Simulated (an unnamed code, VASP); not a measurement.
# ZrO2 in two plane-wave programs, part 3 of 3

Wanted: the spread between two codes on one cell, functional and k mesh. The cell is taken from a series of runs on this material, whose earlier steps may have relaxed, scaled, displaced or heated it; both programs get it as it stands.

VASP 6.6.1 and the unnamed code.

So far: The starting structure; the unnamed code: zone-centre phonons, PBE; VASP: zone-centre phonons, PBE.

## 3. VASP: zone-centre phonons, PBE (continued)

Level of this step: PBE; plane waves and PAW (O, Zr_sv) (VASP).

Numbers of over 12 decimals in the logs are rounded to 6 here.

OUTCAR, selected parts (step 3):

```text
ion  position               nearest neighbor table
   1  0.000  0.500  0.195-   5 2.08   5 2.08   6 2.42   6 2.42
   2  0.000  0.500  0.695-   6 2.08   6 2.08   5 2.42   5 2.42
   3  0.500  0.000  0.305-   6 2.08   6 2.08   5 2.42   5 2.42
   4  0.500  0.000  0.805-   5 2.08   5 2.08   6 2.42   6 2.42
   5  0.000  0.000  0.000-   1 2.08   4 2.08   1 2.08   4 2.08   3 2.42   2 2.42   3 2.42   2 2.42
                             6 3.66   6 3.66   6 3.66   6 3.66   6 3.66   6 3.66   6 3.66   6 3.66
   6  0.500  0.500  0.500-   2 2.08   3 2.08   3 2.08   2 2.08   1 2.42   4 2.42   1 2.42   4 2.42
                             5 3.66   5 3.66   5 3.66   5 3.66   5 3.66   5 3.66   5 3.66   5 3.66

  LATTYP: Found a simple tetragonal cell.
 ALAT       =     3.6121611311
 C/A-ratio  =     1.4551934154

 Subroutine GETGRP returns: Found 16 space group operations
 (whereof  8 operations were pure point group operations)

The static configuration has the point symmetry D_2d.
 The point group associated with its full space group is D_4h.

 Found     60 irreducible k-points:

   k-points           NKPTS =     60   k-points in BZ     NKDIM =     60   number of bands    NBANDS=     30

   dimension x,y,z NGX =    30 NGY =   30 NGZ =   42
   dimension x,y,z NGXF=    60 NGYF=   60 NGZF=   84

   ENCUT  =  600.0 eV  44.10 Ry    6.64 a.u.   7.21  7.21 10.50*2*pi/ulx,y,z

   NELECT =      48.0000    total number of electrons

 k-points in reciprocal lattice and weights: Automatic mesh
   0.00000000  0.00000000  0.00000000       0.003
   0.12500000  0.00000000  0.00000000       0.010
   0.25000000  0.00000000  0.00000000       0.010
   0.37500000  0.00000000  0.00000000       0.010
   0.50000000  0.00000000  0.00000000       0.005
   0.12500000  0.12500000  0.00000000       0.010
   0.25000000  0.12500000  0.00000000       0.021
   0.37500000  0.12500000  0.00000000       0.021
   0.50000000  0.12500000  0.00000000       0.010
[...]
0.50000000  0.37500000  0.50000000       0.010
   0.50000000  0.50000000  0.50000000       0.003

 average (electrostatic) potential at core
       1 -67.1584       2 -67.1584       3 -67.1584       4 -67.1584       5 -76.2654
       6 -76.2654

 Eigenvectors and eigenvalues of the dynamical matrix
 ----------------------------------------------------

   1 f  =   18.872286 THz   118.578073 2PiTHz  629.511714 cm-1    78.049470 meV
             X         Y         Z           dx          dy          dz
      0.000000  1.806081  1.024087    -0.010353    0.626471    0.000000
      0.000000  1.806081  3.652284     0.312081   -0.020782   -0.000000
      1.806081  0.000000  1.604110     0.010353   -0.626471    0.000000
      1.806081  0.000000  4.232306    -0.312081    0.020782   -0.000000
      0.000000  0.000000  0.000000     0.043689   -0.087701   -0.000000
      1.806081  1.806081  2.628197    -0.043689    0.087701    0.000000

   2 f  =   18.872286 THz   118.578073 2PiTHz  629.511714 cm-1    78.049470 meV
             X         Y         Z           dx          dy          dz
      0.000000  1.806081  1.024087    -0.020782   -0.312081    0.000000
      0.000000  1.806081  3.652284     0.626471    0.010353   -0.000000
      1.806081  0.000000  1.604110     0.020782    0.312081    0.000000
      1.806081  0.000000  4.232306    -0.626471   -0.010353   -0.000000
      0.000000  0.000000  0.000000     0.087701    0.043689    0.000000
      1.806081  1.806081  2.628197    -0.087701   -0.043689    0.000000

   3 f  =   18.688017 THz   117.420272 2PiTHz  623.365139 cm-1    77.287392 meV
             X         Y         Z           dx          dy          dz
      0.000000  1.806081  1.024087     0.000000    0.000000   -0.500000
      0.000000  1.806081  3.652284     0.000000   -0.000000    0.500000
      1.806081  0.000000  1.604110    -0.000000   -0.000000   -0.500000
      1.806081  0.000000  4.232306    -0.000000    0.000000    0.500000
      0.000000  0.000000  0.000000     0.000000    0.000000   -0.000000
      1.806081  1.806081  2.628197    -0.000000   -0.000000   -0.000000

   4 f  =   17.352556 THz   109.029323 2PiTHz  578.818951 cm-1    71.764371 meV
             X         Y         Z           dx          dy          dz
      0.000000  1.806081  1.024087     0.000000   -0.000000   -0.472225
      0.000000  1.806081  3.652284     0.000000   -0.000000    0.472225
      1.806081  0.000000  1.604110    -0.000000    0.000000    0.472225
      1.806081  0.000000  4.232306    -0.000000    0.000000   -0.472225
      0.000000  0.000000  0.000000     0.000000    0.000000    0.232394
      1.806081  1.806081  2.628197     0.000000    0.000000   -0.232394

   5 f  =   13.043982 THz    81.957758 2PiTHz  435.100417 cm-1    53.945552 meV
             X         Y         Z           dx          dy          dz
      0.000000  1.806081  1.024087    -0.068751    0.195884    0.000000
      0.000000  1.806081  3.652284     0.629165   -0.021405   -0.000000
      1.806081  0.000000  1.604110    -0.068751    0.195884    0.000000
      1.806081  0.000000  4.232306     0.629165   -0.021405    0.000000
      0.000000  0.000000  0.000000    -0.235035   -0.073175   -0.000000
      1.806081  1.806081  2.628197    -0.235035   -0.073175   -0.000000

   6 f  =   13.043982 THz    81.957758 2PiTHz  435.100417 cm-1    53.945552 meV
             X         Y         Z           dx          dy          dz
      0.000000  1.806081  1.024087    -0.021405   -0.629165   -0.000000
      0.000000  1.806081  3.652284     0.195884    0.068751   -0.000000
      1.806081  0.000000  1.604110    -0.021405   -0.629165    0.000000
      1.806081  0.000000  4.232306     0.195884    0.068751    0.000000
      0.000000  0.000000  0.000000    -0.073175    0.235035    0.000000
      1.806081  1.806081  2.628197    -0.073175    0.235035    0.000000

   7 f  =   12.563615 THz    78.939521 2PiTHz  419.077086 cm-1    51.958913 meV
             X         Y         Z           dx          dy          dz
      0.000000  1.806081  1.024087     0.684459   -0.007604   -0.000000
      0.000000  1.806081  3.652284     0.035331   -0.147309   -0.000000
      1.806081  0.000000  1.604110    -0.684459    0.007604    0.000000
      1.806081  0.000000  4.232306    -0.035331    0.147309   -0.000000
      0.000000  0.000000  0.000000    -0.090182   -0.019409    0.000000
      1.806081  1.806081  2.628197     0.090182    0.019409    0.000000

   8 f  =   12.563615 THz    78.939521 2PiTHz  419.077086 cm-1    51.958913 meV
             X         Y         Z           dx          dy          dz
      0.000000  1.806081  1.024087    -0.147309   -0.035331    0.000000
      0.000000  1.806081  3.652284    -0.007604   -0.684459    0.000000
      1.806081  0.000000  1.604110     0.147309    0.035331   -0.000000
      1.806081  0.000000  4.232306     0.007604    0.684459   -0.000000
      0.000000  0.000000  0.000000     0.019409   -0.090182    0.000000
      1.806081  1.806081  2.628197    -0.019409    0.090182    0.000000

   9 f  =    9.798574 THz    61.566257 2PiTHz  326.845249 cm-1    40.523628 meV
             X         Y         Z           dx          dy          dz
      0.000000  1.806081  1.024087     0.000000    0.000000   -0.430211
      0.000000  1.806081  3.652284     0.000000   -0.000000   -0.430211
      1.806081  0.000000  1.604110    -0.000000    0.000000   -0.430211
      1.806081  0.000000  4.232306     0.000000   -0.000000   -0.430211
      0.000000  0.000000  0.000000    -0.000000   -0.000000    0.360328
      1.806081  1.806081  2.628197     0.000000    0.000000    0.360328

  10 f  =    8.993135 THz    56.505534 2PiTHz  299.978694 cm-1    37.192601 meV
             X         Y         Z           dx          dy          dz
      0.000000  1.806081  1.024087    -0.000000    0.000000   -0.500000
      0.000000  1.806081  3.652284     0.000000   -0.000000   -0.500000
      1.806081  0.000000  1.604110     0.000000    0.000000    0.500000
      1.806081  0.000000  4.232306    -0.000000    0.000000    0.500000
      0.000000  0.000000  0.000000    -0.000000    0.000000   -0.000000
      1.806081  1.806081  2.628197    -0.000000    0.000000    0.000000

  11 f  =    8.626424 THz    54.201422 2PiTHz  287.746537 cm-1    35.676008 meV
             X         Y         Z           dx          dy          dz
      0.000000  1.806081  1.024087     0.000000    0.000000    0.164328
      0.000000  1.806081  3.652284    -0.000000   -0.000000   -0.164328
      1.806081  0.000000  1.604110    -0.000000    0.000000   -0.164328
      1.806081  0.000000  4.232306    -0.000000   -0.000000    0.164328
      0.000000  0.000000  0.000000     0.000000   -0.000000    0.667827
      1.806081  1.806081  2.628197    -0.000000    0.000000   -0.667827

  12 f  =    3.857748 THz    24.238946 2PiTHz  128.680626 cm-1    15.954357 meV
             X         Y         Z           dx          dy          dz
      0.000000  1.806081  1.024087     0.096102   -0.006242   -0.000000
      0.000000  1.806081  3.652284    -0.093778    0.006397    0.000000
      1.806081  0.000000  1.604110    -0.096102    0.006242    0.000000
      1.806081  0.000000  4.232306     0.093778   -0.006397    0.000000
      0.000000  0.000000  0.000000     0.692650   -0.046105    0.000000
      1.806081  1.806081  2.628197    -0.692650    0.046105    0.000000

  13 f  =    3.857748 THz    24.238946 2PiTHz  128.680626 cm-1    15.954357 meV
             X         Y         Z           dx          dy          dz
      0.000000  1.806081  1.024087    -0.006397   -0.093778   -0.000000
      0.000000  1.806081  3.652284     0.006242    0.096102    0.000000
      1.806081  0.000000  1.604110     0.006397    0.093778    0.000000
      1.806081  0.000000  4.232306    -0.006242   -0.096102    0.000000
      0.000000  0.000000  0.000000    -0.046105   -0.692650    0.000000
      1.806081  1.806081  2.628197     0.046105    0.692650    0.000000
    [... 43 further lines ...]
      0.000000  0.000000  0.000000    -0.014844    0.604912   -0.000000
      1.806081  1.806081  2.628197    -0.014844    0.604912   -0.000000

 MACROSCOPIC STATIC DIELECTRIC TENSOR IONIC CONTRIBUTION
 ------------------------------------------------------
          96.679311     0.000000     0.000000
           0.000000    96.679311    -0.000000
           0.000000    -0.000000    13.238461
 ------------------------------------------------------

 ELASTIC MODULI CONTR FROM IONIC RELAXATION (kBar)
 Direction    XX          YY          ZZ          XY          YZ          ZX
 --------------------------------------------------------------------------------
 XX        -793.0507    241.1244   -600.4520      0.0000     -0.0000     -0.0000
 YY         241.1244   -793.0507   -600.4520      0.0000     -0.0000     -0.0000
 ZZ        -600.4520   -600.4520  -1306.4880      0.0000     -0.0000     -0.0000
 XY           0.0000      0.0000      0.0000      0.0000      0.0000      0.0000
 YZ          -0.0000     -0.0000     -0.0000      0.0000   -757.2600      0.0000
 ZX          -0.0000     -0.0000     -0.0000      0.0000      0.0000   -757.4741
 --------------------------------------------------------------------------------

 PIEZOELECTRIC TENSOR IONIC CONTR  for field in x, y, z        (C/m^2)
          XX          YY          ZZ          XY          YZ          ZX
  --------------------------------------------------------------------------------
  x    -0.00000     0.00000    -0.00000     0.00000     0.00000    -0.00000
  y     0.00000     0.00000     0.00000     0.00000    -0.00000    -0.00000
  z     0.00000    -0.00000    -0.00000     0.00000     0.00000     0.00000
```

The gap is read on the k-mesh alone, so it is an upper bound where the band edges lie off the mesh. Energies printed during the response cycles are not total energies of the cell.

## 4. Side by side

Known differences besides the potentials themselves: fixed occupations in the unnamed code, narrow Gaussian smearing in VASP; the cutoff is 420 eV in the unnamed code and 600 eV in VASP. Total energies have different zeros and are not compared.

The two programs side by side:

```tsv
quantity	unnamed code	VASP	difference
ε∞ xx	5.72	5.72	+0.00 %
ε∞ yy	5.72	5.72	+0.00 %
ε∞ zz	5.02	5.01	+0.09 %
Born charge of O1 (mean of the diagonal) (e)	-2.74	-2.73	0.00
Born charge of Zr5 (mean of the diagonal) (e)	5.47	5.47	+0.01
optical mode 1 to 2 (cm⁻¹)	84.5	83.5	+1.23 %
optical mode 3 to 4 (cm⁻¹)	125.3	128.7	-2.60 %
optical mode 5 (cm⁻¹)	286.8	287.7	-0.32 %
optical mode 6 (cm⁻¹)	297.1	300.0	-0.97 %
optical mode 7 (cm⁻¹)	322.8	326.8	-1.24 %
optical mode 8 to 9 (cm⁻¹)	419.0	419.1	-0.02 %
optical mode 10 to 11 (cm⁻¹)	427.2	435.1	-1.81 %
optical mode 12 (cm⁻¹)	577.0	578.8	-0.32 %
optical mode 13 (cm⁻¹)	622.3	623.4	-0.17 %
optical mode 14 to 15 (cm⁻¹)	624.5	629.5	-0.79 %
```

Modes are paired by rising frequency, not by their patterns, so a pair may set unlike modes beside each other; they are those without the splitting of longitudinal modes.

## 5. Outcome

- r.m.s. difference of the optical zone-centre modes, each program's sorted by frequency (zone-centre phonons, PBE): 3.9 cm⁻¹
- difference in optical mode 3 to 4 (zone-centre phonons, PBE): -2.6 %

What this shows: The r.m.s. difference of the optical zone-centre modes, each program's sorted by frequency is 3.9 cm⁻¹ (zone-centre phonons, PBE). Among the rows given in per cent, the largest difference of the zone-centre phonons, PBE pair is in optical mode 3 to 4, -2.6 %. Such differences can come from data sets, numerical settings and the points named under the comparisons, not from the functional's error against experiment.

Run times and hardware (PBE, ZrO2, 6 atoms, k-mesh 8×8×6), on shared hosts:

| program | run | cutoff | hardware | wall time |
| --- | --- | --- | --- | --- |
| VASP | DFPT phonons and dielectric response | 600 eV | 2 MPI ranks of Intel Xeon Platinum 8559C (Emerald Rapids) | not given |
| unnamed code | DFPT phonons | 420 eV | 4 threads of Arm Neoverse V1 | 2.1 min |

[Lines on the potential files, build, host, timing and source positions are cut from VASP's logs without a mark.]

[Logs are printed without paths, hosts, clocks, repeated set-up lines and the standing remarks that a program may print on its own settings, such as how far it seeks lower states.]

[Hosts, paths, dates, database ids (printed as entryN), source tags and the programs' standing remarks are cut or masked in the printed files.]

[VASP runs that did not converge can be left out without a line of their own.]
